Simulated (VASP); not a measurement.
# Lattice of SrCo2As2 across functionals and dispersion corrections

How much does the cell of SrCo2As2 depend on the functional? The levels: LDA, PBEsol, r2SCAN, r2SCAN + rVV10, BLYP + D3(BJ), PBEsol + D3(BJ), optB86b-vdW and SCAN. The start is a computed cell from the Materials Project.

Main program and level: VASP 6.6.1; LDA, spin-polarised from a ferromagnetic start; plane waves and PAW (Sr_sv, Co, As), in the first sound run; inputs show where later runs differ.

## 1. The starting structure

The structure is tetragonal, space group I4/mmm (No. 139). Conventional cell: a = 3.982 Å, b = 3.982 Å, c = 11.449 Å, α = 90.00°, β = 90.00°, γ = 90.00°. Nearest to Sr lie 8 As at 3.29 Å and 8 Co at 3.49 Å. Nearest to Co lie 4 As at 2.30 Å and 4 Co at 2.82 Å and 4 Sr at 3.49 Å. As has 4 Co at 2.30 Å and 4 Sr at 3.29 Å nearest. Farther neighbours are not listed.

Structure file:

```cif
data_structure
_symmetry_space_group_name_H-M 'I4/mmm'
_symmetry_Int_Tables_number 139
_cell_length_a 3.9815
_cell_length_b 3.9815
_cell_length_c 11.4487
_cell_angle_alpha 90.000
_cell_angle_beta 90.000
_cell_angle_gamma 90.000
_cell_volume 181.49
loop_
_atom_site_label
_atom_site_type_symbol
_atom_site_symmetry_multiplicity
_atom_site_Wyckoff_symbol
_atom_site_fract_x
_atom_site_fract_y
_atom_site_fract_z
_atom_site_occupancy
Sr1 Sr 2 a 0.00000 0.00000 0.00000 1
Co1 Co 4 d 0.00000 0.50000 0.25000 1
As1 As 4 e 0.00000 0.00000 0.35135 1
```

## 2. Magnetic order: ferromagnetic

The properties of a magnet depend on its order, so a few collinear patterns are compared first on the cell as listed, beginning with all moments parallel. LDA, the lowest rung, knows the local density alone.

File INCAR:

```
SYSTEM = SrCo2As2
PREC = Accurate
ENCUT = 400
EDIFF = 1E-06
NELM = 100
ISMEAR = -1
SIGMA = 0.05
LREAL = .FALSE.
ALGO = Normal
GGA = CA
NBANDS = 30
ISPIN = 2
MAGMOM = 0 2 2 0 0
LASPH = .TRUE.
LMAXMIX = 4
LORBIT = 11
LWAVE = .FALSE.
LCHARG = .FALSE.
KPAR = 8
ISIF = 2
```

File POSCAR:

```
SrCo2As2
1.0
   -1.9907572976      1.9907572976      5.7243631815
    1.9907572976     -1.9907572976      5.7243631815
    1.9907572976      1.9907572976     -5.7243631815
Sr Co As
1 2 2
Direct
    0.0000000000      0.0000000000      0.0000000000
    0.7500000000      0.2500000000      0.5000000000
    0.2500000000      0.7500000000      0.5000000000
    0.3513547100      0.3513547100      0.0000000000
    0.6486452900      0.6486452900      0.0000000000
```

File KPOINTS:

```
Automatic mesh
0
Gamma
8 8 8
0 0 0
```

Potentials, in the order of the species: Sr_sv, Co and As (PBE family, release 64).

Run with:

```console
$ mpirun -np 8 vasp_std
```

The program printed:

```text
[banner, memory and clock lines left out]
running    8 mpi-ranks, on    1 nodes
 distrk:  each k-point on    1 cores,    8 groups
 distr:  one band on    1 cores,    1 groups

 POSCAR found type information on POSCAR SrCoAs
 POSCAR found :  3 types and       5 ions
|                                                                             |
|           W    W    AA    RRRRR   N    N  II  N    N   GGGG   !!!           |
|           W    W   A  A   R    R  NN   N  II  NN   N  G    G  !!!           |
|           W    W  A    A  R    R  N N  N  II  N N  N  G       !!!           |
|           W WW W  AAAAAA  RRRRR   N  N N  II  N  N N  G  GGG   !            |
|           WW  WW  A    A  R   R   N   NN  II  N   NN  G    G                |
|           W    W  A    A  R    R  N    N  II  N    N   GGGG   !!!           |
|                                                                             |
|     For optimal performance we recommend to set                             |
|       NCORE = 2 up to number-of-cores-per-socket                            |
|     NCORE specifies how many cores store one orbital (NPAR=cpu/NCORE).      |
|     This setting can greatly improve the performance of VASP for DFT.       |
|     The default, NCORE=1 might be grossly inefficient on modern             |
|     multi-core architectures or massively parallel machines. Do your        |
|     Unfortunately you need to use the default for GW and RPA                |
|     calculations (for HF NCORE is supported but not extensively tested      |
|     yet).                                                                   |
|                                                                             |

|                                                                             |
|               ----> ADVICE to this user running VASP <----                  |
|                                                                             |
|     You enforced a specific xc type in the INCAR file but a different       |
|     [... a line on the potential file left out ...]
|     I HOPE YOU KNOW WHAT YOU ARE DOING!                                     |
|                                                                             |

 LDA part: xc-table for (Slater(with rela. corr.)+CA(PZ))
 , standard interpolation
 POSCAR, INCAR and KPOINTS ok, starting setup
 FFT: planning ... GRIDC
 FFT: planning ... GRID_SOFT
 FFT: planning ... GRID
 WAVECAR not read
 entering main loop
       N       E                     dE             d eps       ncg     rms          rms(c)
DAV:   1     0.235790031502E+03    0.23579E+03   -0.14096E+04  7080   0.107E+03
DAV:   2    -0.169364984227E+02   -0.25273E+03   -0.23950E+03  7272   0.273E+02
DAV:   3    -0.343787612872E+02   -0.17442E+02   -0.16951E+02  8626   0.814E+01
DAV:   4    -0.350536853429E+02   -0.67492E+00   -0.66996E+00 11702   0.142E+01
DAV:   5    -0.350659866241E+02   -0.12301E-01   -0.12294E-01  8882   0.157E+00    0.272E+01
DAV:   6    -0.445791943199E+02   -0.95132E+01   -0.64234E+01  8544   0.999E+01    0.310E+01
DAV:   7    -0.323379767130E+02    0.12241E+02   -0.33149E+01  8926   0.821E+01    0.835E+00
DAV:   8    -0.326197040413E+02   -0.28173E+00   -0.31166E+00  8652   0.823E+00    0.677E+00
DAV:   9    -0.324647229491E+02    0.15498E+00   -0.42270E-01 10454   0.723E+00    0.257E+00
DAV:  10    -0.324650769382E+02   -0.35399E-03   -0.33995E-02  9740   0.107E+00    0.138E+00
DAV:  11    -0.324709738381E+02   -0.58969E-02   -0.10372E-02 10454   0.899E-01    0.402E-01
DAV:  12    -0.324706338314E+02    0.34001E-03   -0.27439E-03  9634   0.551E-01    0.169E-01
DAV:  13    -0.324706005170E+02    0.33314E-04   -0.25673E-04  9248   0.138E-01    0.825E-02
DAV:  14    -0.324705847693E+02    0.15748E-04   -0.38897E-05 10558   0.455E-02    0.353E-02
DAV:  15    -0.324705833499E+02    0.14194E-05   -0.86644E-06 10242   0.191E-02    0.193E-02
DAV:  16    -0.324705825897E+02    0.76013E-06   -0.91980E-07  4498   0.105E-02
   1 F= -.32470583E+02 E0= -.32456244E+02  d E =-.286775E-01  mag=     1.0331
```

Wall time 35 s (8 MPI ranks of Intel Xeon 6975P-C (Granite Rapids), shared host); peak memory 2.8 GiB.

Lines that name or quote the potential files are left out of all logs, and their timing lines are given in words.

From OUTCAR (step 2):

```text
ion  position               nearest neighbor table
   1  0.000  0.000  0.000-   5 3.29   5 3.29   5 3.29   4 3.29   5 3.29   4 3.29   4 3.29   4 3.29
                             2 3.49   3 3.49   2 3.49   3 3.49   2 3.49   2 3.49   3 3.49   3 3.49
   2  0.750  0.250  0.500-   4 2.30   5 2.30   4 2.30   5 2.30   3 2.82   3 2.82   3 2.82   3 2.82
                             1 3.49   1 3.49   1 3.49   1 3.49
   3  0.250  0.750  0.500-   4 2.30   5 2.30   4 2.30   5 2.30   2 2.82   2 2.82   2 2.82   2 2.82
                             1 3.49   1 3.49   1 3.49   1 3.49
   4  0.351  0.351  0.000-   3 2.30   2 2.30   2 2.30   3 2.30   1 3.29   1 3.29   1 3.29   1 3.29
                             1 4.02
   5  0.649  0.649  0.000-   3 2.30   2 2.30   2 2.30   3 2.30   1 3.29   1 3.29   1 3.29   1 3.29
                             1 4.02

  LATTYP: Found a body centered tetragonal cell.
 ALAT       =     3.9815145952
 C/A-ratio  =     2.8754701482

 Subroutine GETGRP returns: Found 16 space group operations
 (whereof 16 operations were pure point group operations)

The static configuration has the point symmetry D_4h.

 Found     59 irreducible k-points:

   k-points           NKPTS =     59   k-points in BZ     NKDIM =     59   number of bands    NBANDS=     30

   dimension x,y,z NGX =    42 NGY =   42 NGZ =   42
   dimension x,y,z NGXF=    84 NGYF=   84 NGZF=   84

   ENCUT  =  400.0 eV  29.40 Ry    5.42 a.u.  10.40 10.40 10.40*2*pi/ulx,y,z

   NELECT =      38.0000    total number of electrons

 k-points in reciprocal lattice and weights: Automatic mesh
   0.00000000  0.00000000  0.00000000       0.002
   0.12500000  0.00000000 -0.00000000       0.016
   0.25000000  0.00000000 -0.00000000       0.016
   0.37500000  0.00000000 -0.00000000       0.016
   0.50000000  0.00000000 -0.00000000       0.008
   0.12500000  0.12500000 -0.00000000       0.016
   0.25000000  0.12500000 -0.00000000       0.031
   0.37500000  0.12500000 -0.00000000       0.031
   0.50000000  0.12500000  0.00000000       0.031
[...]
-0.37500000 -0.37500000  0.37500000       0.004
   0.50000000  0.50000000  0.50000000       0.002

 average (electrostatic) potential at core
       1 -34.9073       2 -81.7183       3 -81.7183       4 -48.1483       5 -48.1483

 E-fermi :   6.0792

 spin component 1
 k-point     1 :       0.0000    0.0000    0.0000
  band No.  band energies     occupation
    ...
     15       4.7970      1.00000
     16       4.9186      1.00000
     17       5.1879      1.00000
     18       5.1879      1.00000
     19       5.3585      1.00000
     20       6.7744      0.00000
     21       8.0695      0.00000
     22       8.0695      0.00000
     23       8.5928      0.00000
     24       9.4075      0.00000
    ...

 k-point     2 :       0.1250    0.0000   -0.0000
  band No.  band energies     occupation
    ...
     15       4.8167      1.00000
     16       4.8440      1.00000
     17       4.9735      1.00000
     18       5.0480      1.00000
     19       5.6307      0.99987
     20       6.4971      0.00023
     21       7.8486      0.00000
     22       7.8970      0.00000
     23       9.0640      0.00000
     24       9.5585      0.00000
    ...

 k-point     3 :       0.2500    0.0000   -0.0000
  band No.  band energies     occupation
    ...
     16       4.6848      1.00000
     17       4.7591      1.00000
     18       4.9503      1.00000
     19       6.0686      0.55318
     20       6.0718      0.53718
     21       7.4661      0.00000
     22       8.2557      0.00000
     23       8.6920      0.00000
     24       9.7378      0.00000
     25      10.4509      0.00000
    ...

 k-point     4 :       0.3750    0.0000   -0.0000
  band No.  band energies     occupation
    ...
     14       4.3102      1.00000
     15       4.3526      1.00000
     16       4.3551      1.00000
     17       4.6492      1.00000
     18       4.8904      1.00000
     19       6.1307      0.26317
     20       6.4780      0.00034
     21       7.3243      0.00000
     22       7.6252      0.00000
     23       9.1028      0.00000
    ...

 k-point     5 :       0.5000    0.0000   -0.0000
  band No.  band energies     occupation
    ...
     14       4.0153      1.00000
     15       4.1873      1.00000
     16       4.2252      1.00000
     17       4.6272      1.00000
     18       4.8140      1.00000
     19       6.5739      0.00005
     20       6.6543      0.00001
     21       6.8361      0.00000
     22       7.4620      0.00000
     23       8.9562      0.00000
    ...

 k-point     6 :       0.1250    0.1250   -0.0000
  band No.  band energies     occupation
    ...
     15       4.7840      1.00000
     16       4.8034      1.00000
     17       4.8596      1.00000
     18       5.0572      1.00000
     19       5.6307      0.99987
     20       6.5175      0.00016
     21       7.1058      0.00000
     22       8.6870      0.00000
     23       8.7369      0.00000
     24       9.7077      0.00000
    ...

  Total       -3.4167812     -3.4167812     -2.2492226      0.0000000      0.0000000     -0.0000000
  in kB      -60.3259196    -60.3259196    -39.7117682      0.0000000      0.0000000     -0.0000000
  external PRESSURE =     -53.4545358 kB  Pullay stress =       0.0000000 kB

  energy-cutoff  :      400.00
  volume of cell :       90.75
      direct lattice vectors                 reciprocal lattice vectors
    -1.990757298  1.990757298  5.724363182     0.000000000  0.251160702  0.087345960
     1.990757298 -1.990757298  5.724363182     0.251160702  0.000000000  0.087345960
     1.990757298  1.990757298 -5.724363182     0.251160702  0.251160702  0.000000000

 POSITION                                       TOTAL-FORCE (eV/Angst)
 -----------------------------------------------------------------------------------
      0.00000      0.00000      0.00000        -0.000000     -0.000000      0.000000
      0.00000      1.99076      2.86218        -0.000000     -0.000000      0.000000
      1.99076      0.00000      2.86218        -0.000000     -0.000000      0.000000
      0.00000      0.00000      4.02256         0.000000      0.000000      0.087001
      0.00000      0.00000      7.42616         0.000000      0.000000     -0.087001
 -----------------------------------------------------------------------------------
    total drift:                               -0.000000     -0.000000      0.000000

  FREE ENERGIE OF THE ION-ELECTRON SYSTEM (eV)
  ---------------------------------------------------
  free  energy   TOTEN  =       -32.4705825897 eV

  energy  without entropy=      -32.4419050975  energy(sigma->0) =      -32.45624384

 total charge
# of ion       s       p       d       tot
------------------------------------------
    1        2.004   5.711   0.243   7.958
    2        0.421   0.481   7.497   8.399
    3        0.421   0.481   7.497   8.399
    4        1.220   1.569   0.085   2.874
    5        1.220   1.569   0.085   2.874
--------------------------------------------------
tot          5.287   9.812  15.405  30.504

 magnetization (x)
# of ion       s       p       d       tot
------------------------------------------
    1        0.001   0.002   0.008   0.010
    2        0.009   0.003   0.476   0.489
    3        0.009   0.003   0.476   0.489
    4        0.001   0.004  -0.001   0.004
    5        0.001   0.004  -0.001   0.004
--------------------------------------------------
tot          0.022   0.015   0.958   0.995

[... 6 further parts left out ...]
```

The PAW data sets were made with PBE, though LDA sets exist; this is a small mismatch. At this level the cell is under a tension of 5.3 GPa, so at these settings it is away from equilibrium.

This step gave:

- electronic steps: 16
- electrons: 38
- bands: 30
- irreducible k points: 59
- symmetry operations: 16
- free energy (TOTEN): -32.47 eV
- energy at zero smearing: -32.46 eV
- Fermi energy: 6.079 eV
- pressure: -5.345 GPa
- moment of the cell, from the last line of the log: 1.033 μB
- metallic: yes

Spin moment in the PAW sphere by atom:

```
atom  spin moment in the PAW sphere (μB)
 Sr1                               0.010
 Co2                               0.489
 Co3                               0.489
 As4                               0.004
 As5                               0.004
```

Force by atom:

```
atom  x (eV/Å)  y (eV/Å)  z (eV/Å)    size
 Sr1    0.0000    0.0000    0.0000  0.0000
 Co2    0.0000    0.0000    0.0000  0.0000
 Co3    0.0000    0.0000    0.0000  0.0000
 As4    0.0000    0.0000    0.0870  0.0870
 As5    0.0000    0.0000   -0.0870  0.0870
```

The run ends ferromagnetic with a largest moment of 0.49 μB, and the mesh shows no gap.

(Part 1 of 7 ends here.)

[Lines on the potential files, build, host, timing and source positions are cut from VASP's logs without a mark.]

[Logs are printed without paths, hosts, clocks, repeated set-up lines and the standing remarks that a program may print on its own settings, such as how far it seeks lower states.]

[Hosts, paths, dates, database ids (printed as entryN), source tags and the programs' standing remarks are cut or masked in the printed files.]

[A measured line is paired with the nearest computed mode of its activity, which favours agreement.]

[In band tables of VASP the shares of atoms and orbitals are scaled to a sum of 1 inside the atoms' spheres.]
